# BPd4 in VASP: fewer SCF iterations for molecular dynamics

## Aim

The system is BPd4, five atoms in a cell without symmetry, taken from a database of computed structures and not necessarily a stable phase. VASP treats it with the LDA and PAW potentials. Each point is one self-consistency run on the same cell, with the atoms displaced at random by about 0.1 Å, and gives the free energy per atom, the largest force and the number of iterations. The aim is the fewest iterations that still reach the same state, within 1 meV an atom in energy and 0.01 eV/Å in the largest force. Both limits are needed because dynamics follows the forces, and a small error in energy doesn't guarantee a small one in force. The saving matters because the cycle is repeated at every time step.

## Plan of the calculations

For a palladium-rich boride, probably metallic, common practice would be blocked Davidson or its mix with RMM-DIIS, Pulay mixing and an AMIX near 0.4. The solver is likely to limit the count first, and AMIX next. BMIX should matter little, since a cell under 6 Å long has no long waves in which charge could slosh. Solver and empty bands may interact, because poorly converged top bands feed errors into the density. The solvers are therefore compared first, then AMIX is varied with the one retained, and then the number of bands. Five atoms are too few for realistic dynamics, and every run here starts afresh, whereas a trajectory inherits its density and orbitals; the counts can rank settings but can't predict the cost of a time step.

## Run 1: Comparing the solvers

Five solvers run with mixing, start delay and bands held at ordinary values, so that only the algorithm differs. Davidson is the reference. Direct minimisation may struggle with partial occupations, and since an iteration means different work in each solver, counts alone can't settle the ranking.

Other settings: IMIX 4; AMIX 0.4; BMIX 1.0; MAXMIX −45; NELMDL −5; bands above half the electrons 6.

| ALGO | free energy per atom (eV) | largest force (eV/Å) | iterations | CPU time |
| --- | --- | --- | --- | --- |
| Normal | −6.56993 | 1.3349 | 15 | 49 s |
| Fast | −6.56993 | 1.3352 | 16 | 55 s |
| VeryFast | −6.10016 | 1.4140 | 100, not converged | 6.5 min |
| All | −6.56993 | 1.3322 | 21 | 66 s |
| Damped | −6.56993 | 1.3306 | 29 | 73 s |

Held in all points of the grid: EDIFF 1e-06 eV; NELM 100; k mesh 6×4×3; ENCUT 520 eV; smearing (ISMEAR) Methfessel-Paxton (1); SIGMA 0.1 eV; PREC Accurate; LREAL .FALSE.; LASPH .TRUE.

Program: VASP 6.6.1. Hardware: 1 MPI rank on Intel Xeon Platinum 8259CL at 2.50GHz (Skylake/Cascade Lake), shared host, where equal work scatters by about 50 % in time. Launched as `mpirun -np 1 vasp_std > vasp.out`.

In the order of the rows, peak memory: 0.19, 0.2, 0.2, 0.26, 0.26 GiB; pressure: −10.3, −10.3, −5.8, −10.3, −10.3 GPa. In all rows, plane waves: 2006; irreducible k points: 38; bands: 28.

Davidson and its mix with RMM-DIIS can't be ranked on 15 against 16 iterations. Both direct minimisers reach the same state within the limits, but in more steps. RMM-DIIS alone is still about 470 meV an atom too high after 100 iterations; too short a start at fixed density is a plausible cause, since the program's default for this solver is 12 steps and it was given 5. The pressure of −10.3 GPa, Pulay error included, shows a stretched cell. Dynamics in it would sample weakened restoring forces, so the cell should be relaxed at this level before any production run.

## Run 2: Varying the mixing amplitude

AMIX runs from 0.1 to 1.2 with Davidson, which is retained for its robustness, and with BMIX, start delay and bands unchanged. In so small a cell a larger amplitude should be tolerated, though Pulay mixing may correct a poor first guess well enough to flatten the curve.

Other settings: ALGO Normal; IMIX 4; BMIX 1.0; MAXMIX −45; NELMDL −5; bands above half the electrons 6.

| AMIX | free energy per atom (eV) | largest force (eV/Å) | iterations | CPU time |
| --- | --- | --- | --- | --- |
| 0.1 | −6.56993 | 1.3349 | 17 | 56 s |
| 0.2 | −6.56993 | 1.3348 | 15 | 48 s |
| 0.6 | −6.56993 | 1.3357 | 16 | 53 s |
| 0.8 | −6.56993 | 1.3358 | 17 | 56 s |
| 1.2 | −6.56993 | 1.3352 | 19 | 61 s |

The curve is flat where it matters: AMIX from 0.2 to 0.6 takes 15 or 16 iterations, a spread that ranks nothing. Only the ends cost more, with 19 at 1.2, so a larger amplitude is tolerated but buys nothing. All five runs reach the reference state, with forces well inside the limit. AMIX stays at 0.4, in the middle of the flat range. Mixing also has limited room to help, because the first five steps keep the start density and no amplitude can shorten them. What holds up the remaining steps, the density or the orbitals, can't be read from these counts.

## Run 3: Adding and removing empty bands

The number of bands above half the electrons goes to 2, 12 and 24, with Davidson and AMIX 0.4 held because neither has a better rival. Extra bands should speed the convergence of the occupied ones, but each makes an iteration dearer, so a lower count alone won't prove a saving.

Other settings: ALGO Normal; IMIX 4; AMIX 0.4; BMIX 1.0; MAXMIX −45; NELMDL −5.

| bands above half the electrons | bands | free energy per atom (eV) | largest force (eV/Å) | iterations | CPU time |
| --- | --- | --- | --- | --- | --- |
| 2 | 24 | −6.56993 | 1.3352 | 15 | 45 s |
| 12 | 34 | −6.56993 | 1.3348 | 15 | 60 s |
| 24 | 46 | −6.56993 | 1.3347 | 15 | 86 s |

Extra empty bands save nothing: the count stays at 15 from 2 to 24, while the largest set carries 46 bands through each step instead of 28. The expected speed-up failed, probably because the upper bands weren't limiting convergence; whether they matter more to RMM-DIIS wasn't tested. Two would make each step slightly cheaper, but 6 are kept as a margin for occupations that shift as the atoms move.

The adopted point is therefore Davidson with AMIX 0.4 and 6 extra bands, which are the program's defaults for solver and mixing. It is reliable for this start, but no faster than its close neighbours. For dynamics the larger saving may lie in a positive MAXMIX, which keeps the mixer's history between ionic steps and which single starts can't assess.

## How the choice holds up

The grid holds 37 points, of which 13 were used above. The reference is a point already shown, run again (EDIFF 1e-08 eV; NELM 300).

|  | AMIX | NELMDL | free energy per atom (eV) | largest force (eV/Å) | iterations | CPU time |
| --- | --- | --- | --- | --- | --- | --- |
| reference | 0.2 | −5 | −6.56993 | 1.3353 | 18 | 58 s |
| adopted | 0.4 | −5 | −6.56993 | 1.3349 | 15 | 49 s |
| best of the grid | 0.4 | −2 | −6.56993 | 1.3357 | 12 | 42 s |

Alike in these rows: ALGO Normal; IMIX 4; BMIX 1.0; MAXMIX −45; bands above half the electrons 6.

The adopted point reaches the reference result. The last row is the best of the grid with the same solver, with 0.87 times the adopted point's time and 12 iterations against 15. Points that reach it: 35 of 37. All points used took 18 min of CPU time.

## Assessment

The adopted point reaches the reference state in energy and force, but it isn't the fastest: shortening the start delay from five steps to two cuts the count from 15 to 12. The times are too close to prove that gain, but the counts do. With a delay of 12 the run takes 22 iterations, so with Davidson each step at fixed density simply adds one to the total. All three runs need ten steps after the delay, so a shorter one only trims a cold start; for dynamics the later steps are what counts.

For RMM-DIIS alone the delay works the other way. It failed with five steps but converges with 12, which supports the cause suggested for its failure. Its 22 iterations then equal Davidson's with the same delay, so it remains a candidate for dynamics. The flat response to AMIX also depends on Pulay mixing: with IMIX 1, AMIX 0.4 fails and 0.1 needs 57 iterations. BMIX matters as little as the small cell suggested, and extra bands don't help the mixed solver either.

In a trajectory the three iterations saved here are negligible, since a negative NELMDL delays the density update only at the first ionic step. A mixer kept across ionic steps remains untried; like RMM-DIIS, it is better judged on a short trajectory in the relaxed cell.
